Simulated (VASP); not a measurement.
# Sr2MoO4: the relaxed cell at several levels, part 2 of 3

Aim: relax Sr2MoO4 with several functionals and dispersion schemes, and compare the cells. The start is a computed cell from the Materials Project.

VASP 6.6.1, plane waves and PAW; the level of theory is named at each step.

Still holding for the runs below: This run has no spin polarisation, although Mo can carry a moment. The k-mesh is coarse for a metal.

So far. Step 2 (Relaxation with LDA): It ends with a largest force of 0.008 eV/Å and a pressure of 0.04 GPa. The conventional cell has a = 3.871 and c = 12.574 Å.

### Step 3. Relaxation with PBEsol

This step: PBEsol, no spin polarisation; plane waves and PAW (Sr_sv, Mo_sv, O) (VASP 6.6.1).

PBEsol restores the gradient expansion of exchange and is tuned for the cells of solids.

The input, INCAR:

```
SYSTEM = Sr2MoO4
PREC = Accurate
ENCUT = 560
EDIFF = 1E-06
NELM = 100
ISMEAR = -1
SIGMA = 0.05
LREAL = .FALSE.
ALGO = Normal
GGA = PS
NBANDS = 36
LASPH = .TRUE.
LORBIT = 11
LWAVE = .FALSE.
LCHARG = .FALSE.
KPAR = 8
IBRION = 2
NSW = 60
ISIF = 3
EDIFFG = -0.01
```

The input, POSCAR:

```
Sr2MoO4
1.0
    0.0000000000     -3.8935614830      0.0000000000
   -3.8935614830      0.0000000000      0.0000000000
    1.9467807415     -1.9467807415     -6.4837030641
Sr Mo O
2 1 4
Direct
    0.3510579900      0.6489420100      0.2978840200
    0.6489420100      0.3510579900      0.7021159800
    0.0000000000      0.0000000000      0.0000000000
    0.5000000000      0.0000000000      0.0000000000
    0.0000000000      0.5000000000      0.0000000000
    0.8368215200      0.1631784800      0.3263569600
    0.1631784800      0.8368215200      0.6736430400
```

The input, KPOINTS:

```
Automatic mesh
0
Gamma
5 5 5
0 0 0
```

Potentials, in the order of the species: Sr_sv, Mo_sv and O (PBE family, release 64).

Launch:

```sh
> mpirun -np 8 vasp_std
```

Log:

```text
[banner, memory and clock lines left out]
running    8 mpi-ranks, on    1 nodes
 distrk:  each k-point on    1 cores,    8 groups
 distr:  one band on    1 cores,    1 groups

 POSCAR found type information on POSCAR SrMoO
 POSCAR found :  3 types and       7 ions
 [... a notice as in an earlier step ...]

 [... a notice as in an earlier step ...]

 LDA part: xc-table for (Slater+PW92), standard interpolation
 POSCAR, INCAR and KPOINTS ok, starting setup
 FFT: planning ... GRIDC
 FFT: planning ... GRID_SOFT
 FFT: planning ... GRID
 WAVECAR not read
 entering main loop
       N       E                     dE             d eps       ncg     rms          rms(c)
DAV:   1     0.462579116160E+03    0.46258E+03   -0.33406E+04  1296   0.168E+03
DAV:   2    -0.319930888531E+02   -0.49457E+03   -0.48578E+03  1588   0.408E+02
DAV:   3    -0.618588940287E+02   -0.29866E+02   -0.29658E+02  1828   0.962E+01
DAV:   4    -0.625294110970E+02   -0.67052E+00   -0.66345E+00  1872   0.116E+01
DAV:   5    -0.625383622329E+02   -0.89511E-02   -0.89172E-02  1716   0.125E+00    0.474E+01
DAV:   6    -0.547240539476E+02    0.78143E+01   -0.55210E+01  1464   0.373E+01    0.236E+01
DAV:   7    -0.544021211016E+02    0.32193E+00   -0.72229E+00  1460   0.147E+01    0.157E+01
DAV:   8    -0.543065317349E+02    0.95589E-01   -0.91744E-01  1572   0.617E+00    0.279E+00
DAV:   9    -0.542951626313E+02    0.11369E-01   -0.11530E-01  1720   0.182E+00    0.430E-01
DAV:  10    -0.542959172556E+02   -0.75462E-03   -0.86158E-03  1928   0.482E-01    0.253E-01
DAV:  11    -0.542964193736E+02   -0.50212E-03   -0.13387E-03  1696   0.231E-01    0.145E-01
DAV:  12    -0.542964544782E+02   -0.35105E-04   -0.25144E-04  1572   0.103E-01    0.261E-02
DAV:  13    -0.542964706903E+02   -0.16212E-04   -0.54077E-05  1940   0.393E-02    0.155E-02
DAV:  14    -0.542964707405E+02   -0.50241E-07   -0.71241E-06  1520   0.140E-02
   1 F= -.54296471E+02 E0= -.54278554E+02  d E =-.542965E+02
 curvature:   0.00 expect dE= 0.000E+00 dE for cont linesearch  0.000E+00
 trial: gam= 0.00000 g(F)=  0.862E-02 g(S)=  0.661E-01 ort = 0.000E+00 (trialstep = 0.100E+01)
 search vector abs. value=  0.747E-01
 bond charge predicted
       N       E                     dE             d eps       ncg     rms          rms(c)
DAV:   1    -0.547610981849E+02   -0.46463E+00   -0.16339E+01  1416   0.275E+01    0.775E+00
DAV:   2    -0.543745081688E+02    0.38659E+00   -0.12399E+00  1420   0.684E+00    0.204E+00
DAV:   3    -0.543170206167E+02    0.57488E-01   -0.15019E-01  1648   0.243E+00    0.791E-01
DAV:   4    -0.543116630959E+02    0.53575E-02   -0.25863E-02  1904   0.790E-01    0.692E-01
DAV:   5    -0.543126292121E+02   -0.96612E-03   -0.48305E-03  2052   0.322E-01    0.321E-01
DAV:   6    -0.543129135815E+02   -0.28437E-03   -0.21573E-03  2072   0.230E-01    0.863E-02
DAV:   7    -0.543129758017E+02   -0.62220E-04   -0.27802E-04  1972   0.850E-02    0.321E-02
DAV:   8    -0.543129867945E+02   -0.10993E-04   -0.41873E-05  1928   0.272E-02    0.840E-03
DAV:   9    -0.543129865879E+02    0.20667E-06   -0.12761E-06  1064   0.796E-03
   2 F= -.54312987E+02 E0= -.54298499E+02  d E =-.165158E-01
[...]
3 F= -.54321170E+02 E0= -.54305378E+02  d E =-.246992E-01
[...]
4 F= -.54327529E+02 E0= -.54312953E+02  d E =-.635866E-02
[...]
5 F= -.54327927E+02 E0= -.54313733E+02  d E =-.675713E-02
[...]
6 F= -.54329610E+02 E0= -.54315557E+02  d E =-.168242E-02
[...]
7 F= -.54329668E+02 E0= -.54315649E+02  d E =-.174110E-02
[...]
8 F= -.54329651E+02 E0= -.54315743E+02  d E =0.170797E-04
 trial-energy change:    0.000017  1 .order    0.000010   -0.000209    0.000230
 step:   0.4701(harm=  0.4934)  dis= 0.00031  next Energy=   -54.329715 (dE=-0.468E-04)
 bond charge predicted
       N       E                     dE             d eps       ncg     rms          rms(c)
DAV:   1    -0.543302488492E+02   -0.59772E-03   -0.15298E-02  1440   0.857E-01    0.268E-01
DAV:   2    -0.543297848070E+02    0.46404E-03   -0.15471E-03  1500   0.240E-01    0.731E-02
DAV:   3    -0.543297223544E+02    0.62453E-04   -0.19294E-04  1756   0.892E-02    0.347E-02
DAV:   4    -0.543297168994E+02    0.54550E-05   -0.18638E-05  1864   0.228E-02    0.275E-02
DAV:   5    -0.543297157305E+02    0.11689E-05   -0.10342E-05  2004   0.136E-02    0.194E-02
DAV:   6    -0.543297146507E+02    0.10798E-05   -0.24122E-06  1352   0.698E-03    0.205E-03
DAV:   7    -0.543297144713E+02    0.17940E-06   -0.56621E-07   744   0.459E-03
   9 F= -.54329714E+02 E0= -.54315744E+02  d E =-.462723E-04
 curvature:  -0.26 expect dE=-0.117E-06 dE for cont linesearch -0.230E-07
 trial: gam=-0.02063 g(F)=  0.268E-06 g(S)=  0.188E-06 ort = 0.434E-05 (trialstep = 0.923E+00)
 search vector abs. value=  0.367E-06
 reached required accuracy - stopping structural energy minimisation
```

It took 90 s on 8 MPI ranks of AMD EPYC 7R43, shared host; peak memory 2.1 GiB; 12 min of CPU time.

From OUTCAR (step 3):

```text
The static configuration has the point symmetry D_4h.

 Found     18 irreducible k-points:

   NELECT =      58.0000    total number of electrons

 E-fermi :   6.1174

 k-point     1 :       0.0000    0.0000    0.0000
  band No.  band energies     occupation
    ...
     27       2.9064      2.00000
     28       2.9064      2.00000
     29       4.2884      2.00000
     30       5.4318      2.00000
     31       5.4318      2.00000
     32       7.6544      0.00000
     33       8.4068      0.00000
     34       8.4295      0.00000
     35       9.1705      0.00000
     36       9.2548      0.00000

 k-point     2 :       0.2000    0.0000    0.0000
  band No.  band energies     occupation
    ...
     27       2.6991      2.00000
     28       2.8651      2.00000
     29       5.3843      2.00000
     30       5.5764      1.99996
     31       5.8907      1.97877
     32       8.5273      0.00000
     33       8.8847      0.00000
     34       9.0747      0.00000
     35       9.9301      0.00000
     36      10.0211      0.00000

  Total        0.0005320      0.0005320     -0.0051748      0.0000000      0.0000000      0.0000000
  in kB        0.0088147      0.0088147     -0.0857334      0.0000000      0.0000000      0.0000000
  external PRESSURE =      -0.0227013 kB  Pullay stress =       0.0000000 kB

  energy-cutoff  :      560.00
  volume of cell :       96.71
      direct lattice vectors                 reciprocal lattice vectors
     0.000000000 -3.901731446 -0.000000000    -0.000000000 -0.256296471  0.078709704
    -3.901731446  0.000000000 -0.000000000    -0.256296471  0.000000000 -0.078709704
     1.950865723 -1.950865723 -6.352456876     0.000000000  0.000000000 -0.157419408

 POSITION                                       TOTAL-FORCE (eV/Angst)
 -----------------------------------------------------------------------------------
     -1.95087     -1.95087     -1.86955        -0.000000      0.000000      0.000385
      0.00000     -3.90173     -4.48290         0.000000     -0.000000     -0.000385
      0.00000     -0.00000     -0.00000         0.000000     -0.000000      0.000000
      0.00000     -1.95087     -0.00000         0.000000      0.000000      0.000000
     -1.95087     -0.00000     -0.00000         0.000000      0.000000      0.000000
      0.00000     -3.90173     -2.06867        -0.000000      0.000000      0.001621
     -1.95087     -1.95087     -4.28379         0.000000     -0.000000     -0.001621
 -----------------------------------------------------------------------------------
    total drift:                                0.000000     -0.000000     -0.000000

  FREE ENERGIE OF THE ION-ELECTRON SYSTEM (eV)
  ---------------------------------------------------
  free  energy   TOTEN  =       -54.3297144713 eV

  energy  without entropy=      -54.3017734822  energy(sigma->0) =      -54.31574398

 total charge
# of ion       s       p       d       tot
------------------------------------------
    1        2.002   5.764   0.244   8.010
    2        2.002   5.764   0.244   8.010
    3        2.330   6.301   3.854  12.485
    4        1.556   3.497   0.000   5.053
    5        1.556   3.497   0.000   5.053
    6        1.547   3.414   0.000   4.961
    7        1.547   3.414   0.000   4.961
--------------------------------------------------
tot         12.540  31.650   4.341  48.532

[... 8 parts as in an earlier step ...]

[... 5 further parts left out ...]
```

The PAW data sets were made with PBE, which is usual practice but a small mismatch for other functionals.

Step by step:

| step | energy less that of the first step (eV) | largest force (eV/Å) | pressure (GPa) | volume (Å³) |
| --- | --- | --- | --- | --- |
| 1 | 0.0000 | 0.2830 | -2.39 | 98.29 |
| 2 | -0.0165 | 0.2252 | 2.52 | 95.34 |
| 3 | -0.0247 | 0.1471 | 0.65 | 96.38 |
| 4 | -0.0311 | 0.1359 | 0.09 | 96.70 |
| 5 | -0.0315 | 0.1310 | -0.08 | 96.81 |
| 6 | -0.0331 | 0.0281 | -0.14 | 96.80 |
| 7 | -0.0332 | 0.0111 | -0.16 | 96.80 |
| 8 | -0.0332 | 0.0088 | 0.18 | 96.60 |
| 9 | -0.0332 | 0.0016 | 0.00 | 96.71 |

| conventional cell, symmetrised | before | after | change |
| --- | --- | --- | --- |
| a (Å) | 3.894 | 3.902 | +0.2 % |
| b (Å) | 3.894 | 3.902 | +0.2 % |
| c (Å) | 12.967 | 12.705 | -2.0 % |
| volume (Å³/atom) | 14.04 | 13.82 | -1.6 % |

The atoms that moved most (Å, as changes of fractional coordinates times the final cell):

| atom | dx | dy | dz | length |
| --- | --- | --- | --- | --- |
| Sr1 | 0.000 | 0.000 | 0.023 | 0.023 |
| Sr2 | 0.000 | 0.000 | -0.023 | 0.023 |

The relaxed structure:

```xyz
7
Lattice="0.0000 -3.9017 0.0000 -3.9017 0.0000 0.0000 1.9509 -1.9509 -6.3525" Properties=species:S:1:pos:R:3 pbc="T T T"
Sr   -1.9509   -1.9509   -1.8696
Sr    0.0000   -3.9017   -4.4829
Mo    0.0000    0.0000    0.0000
O     0.0000   -1.9509    0.0000
O    -1.9509    0.0000    0.0000
O     0.0000   -3.9017   -2.0687
O    -1.9509   -1.9509   -4.2838
```

Numbers from this step:

```
free energy (TOTEN)             : -54.3297 eV
energy at zero smearing         : -54.3157 eV
Fermi energy                    : 6.117 eV
pressure                        : -0.002270 GPa
SCF cycles over all ionic steps : 71
```

It ends at 13.82 Å³/atom, -1.6 % from the start, with 0.00 GPa left. The conventional cell has a = 3.902 and c = 12.705 Å.

### Step 4. Relaxation with r2SCAN

This step: r2SCAN, no spin polarisation; plane waves and PAW (Sr_sv, Mo_sv, O) (VASP 6.6.1).

r2SCAN adds the kinetic-energy density, costs more than a GGA and is run with LASPH.

INCAR: that of step 3 with these lines changed.

```diff
@@ -9,5 +9,5 @@
 ALGO = Normal
-GGA = PS
+METAGGA = R2SCAN
+LASPH = .TRUE.
 NBANDS = 36
-LASPH = .TRUE.
 LORBIT = 11
```

POSCAR is that of step 3.

KPOINTS is that of step 3.

Launch:

```sh
> mpirun -np 8 vasp_std
```

Log:

```text
[banner, memory and clock lines left out]
running    8 mpi-ranks, on    1 nodes
[...]
[... a notice as in an earlier step ...]

 [... a notice as in an earlier step ...]

 LDA part: xc-table for (None), standard interpolation
 POSCAR, INCAR and KPOINTS ok, starting setup
[...]
entering main loop
       N       E                     dE             d eps       ncg     rms          rms(c)
DAV:   1     0.414113173615E+03    0.41411E+03   -0.34195E+04  1296   0.172E+03
DAV:   2    -0.965832246418E+02   -0.51070E+03   -0.50170E+03  1588   0.421E+02
DAV:   3    -0.127884184349E+03   -0.31301E+02   -0.31062E+02  1792   0.989E+01
DAV:   4    -0.129140343629E+03   -0.12562E+01   -0.12394E+01  2072   0.141E+01
[...]
DAV:  13    -0.992622128809E+02    0.81253E-05   -0.64497E-05  1572   0.444E-02    0.927E-03
DAV:  14    -0.992622128661E+02    0.14759E-07   -0.12552E-05  1504   0.193E-02    0.427E-03
DAV:  15    -0.992622125743E+02    0.29179E-06   -0.12591E-06   992   0.728E-03
   1 F= -.99262213E+02 E0= -.99243032E+02  d E =-.992622E+02
[... from here on, the cycles between the ionic steps are left out ...]
   2 F= -.99276176E+02 E0= -.99259545E+02  d E =-.139639E-01
   3 F= -.99276443E+02 E0= -.99260250E+02  d E =-.142303E-01
   4 F= -.99279311E+02 E0= -.99264130E+02  d E =-.286825E-02
   5 F= -.99279397E+02 E0= -.99264412E+02  d E =-.295363E-02
   6 F= -.99279860E+02 E0= -.99264837E+02  d E =-.463351E-03
   7 F= -.99280118E+02 E0= -.99265111E+02  d E =-.721578E-03
   8 F= -.99280118E+02 E0= -.99265111E+02  d E =-.721703E-03
[...]
reached required accuracy - stopping structural energy minimisation
```

Elapsed: 4.2 min, on 8 MPI ranks; peak memory 2.2 GiB.

OUTCAR, selected parts (step 4):

```text
  Total        0.0047259      0.0047259     -0.0122568      0.0000000     -0.0000000     -0.0000000
  in kB        0.0767878      0.0767878     -0.1991529      0.0000000     -0.0000000     -0.0000000
  external PRESSURE =      -0.0151924 kB  Pullay stress =       0.0000000 kB

 POSITION                                       TOTAL-FORCE (eV/Angst)
 -----------------------------------------------------------------------------------
     -1.96139     -1.96139     -1.88634        -0.000000      0.000000     -0.005604
      0.00000     -3.92278     -4.52150         0.000000     -0.000000      0.005604
      0.00000     -0.00000     -0.00000         0.000000      0.000000     -0.000000
      0.00000     -1.96139     -0.00000        -0.000000      0.000000     -0.000000
     -1.96139     -0.00000     -0.00000        -0.000000      0.000000     -0.000000
      0.00000     -3.92278     -2.08124         0.000000     -0.000000     -0.009945
     -1.96139     -1.96139     -4.32660        -0.000000      0.000000      0.009945
 -----------------------------------------------------------------------------------
    total drift:                                0.000000     -0.000000     -0.000000

  FREE ENERGIE OF THE ION-ELECTRON SYSTEM (eV)
  ---------------------------------------------------
  free  energy   TOTEN  =       -99.2801182220 eV

  energy  without entropy=      -99.2501027984  energy(sigma->0) =      -99.26511051

[... 2 parts as in an earlier step ...]

[... 2 further parts left out ...]
[key lines of the parts left out:]
E-fermi :   6.0984
```

Step by step:

| step | energy less that of the first step (eV) | largest force (eV/Å) | pressure (GPa) | volume (Å³) |
| --- | --- | --- | --- | --- |
| 1 | 0.0000 | 0.2176 | 0.38 | 98.29 |
| 2 | -0.0140 | 0.1798 | -0.28 | 98.76 |
| 3 | -0.0142 | 0.1921 | -0.37 | 98.83 |
| 4 | -0.0171 | 0.0805 | 0.26 | 98.46 |
| 5 | -0.0172 | 0.0802 | 0.39 | 98.38 |
| 6 | -0.0176 | 0.0404 | -0.25 | 98.73 |
| 7 | -0.0179 | 0.0121 | -0.01 | 98.60 |
| 8 | -0.0179 | 0.0099 | 0.00 | 98.61 |

| conventional cell, symmetrised | before | after | change |
| --- | --- | --- | --- |
| a (Å) | 3.894 | 3.923 | +0.8 % |
| b (Å) | 3.894 | 3.923 | +0.8 % |
| c (Å) | 12.967 | 12.816 | -1.2 % |
| volume (Å³/atom) | 14.04 | 14.09 | +0.3 % |

The atoms that moved most (Å, as changes of fractional coordinates times the final cell):

| atom | dx | dy | dz | length |
| --- | --- | --- | --- | --- |
| Sr1 | 0.000 | 0.000 | 0.022 | 0.022 |
| Sr2 | 0.000 | 0.000 | -0.022 | 0.022 |
| O6 | 0.000 | 0.000 | 0.010 | 0.010 |
| O7 | 0.000 | 0.000 | -0.010 | 0.010 |

Final coordinates:

```xyz
7
Lattice="0.0000 -3.9228 0.0000 -3.9228 0.0000 0.0000 1.9614 -1.9614 -6.4078" Properties=species:S:1:pos:R:3 pbc="T T T"
Sr   -1.9614   -1.9614   -1.8863
Sr    0.0000   -3.9228   -4.5215
Mo    0.0000    0.0000    0.0000
O     0.0000   -1.9614    0.0000
O    -1.9614    0.0000    0.0000
O     0.0000   -3.9228   -2.0812
O    -1.9614   -1.9614   -4.3266
```

It ends at 14.09 Å³/atom, +0.3 % from the start, with 0.00 GPa left. The conventional cell has a = 3.923 and c = 12.816 Å.

(Continued in part 3 of 3.)

[Lines on the potential files, build, host, timing and source positions are cut from VASP's logs without a mark.]

[Logs are printed without paths, hosts, clocks, repeated set-up lines and the standing remarks that a program may print on its own settings, such as how far it seeks lower states.]

[Hosts, paths, dates, database ids (printed as entryN), source tags and the programs' standing remarks are cut or masked in the printed files.]

[A measured line is paired with the nearest computed mode of its activity, which favours agreement.]

[In band tables of VASP the shares of atoms and orbitals are scaled to a sum of 1 inside the atoms' spheres.]
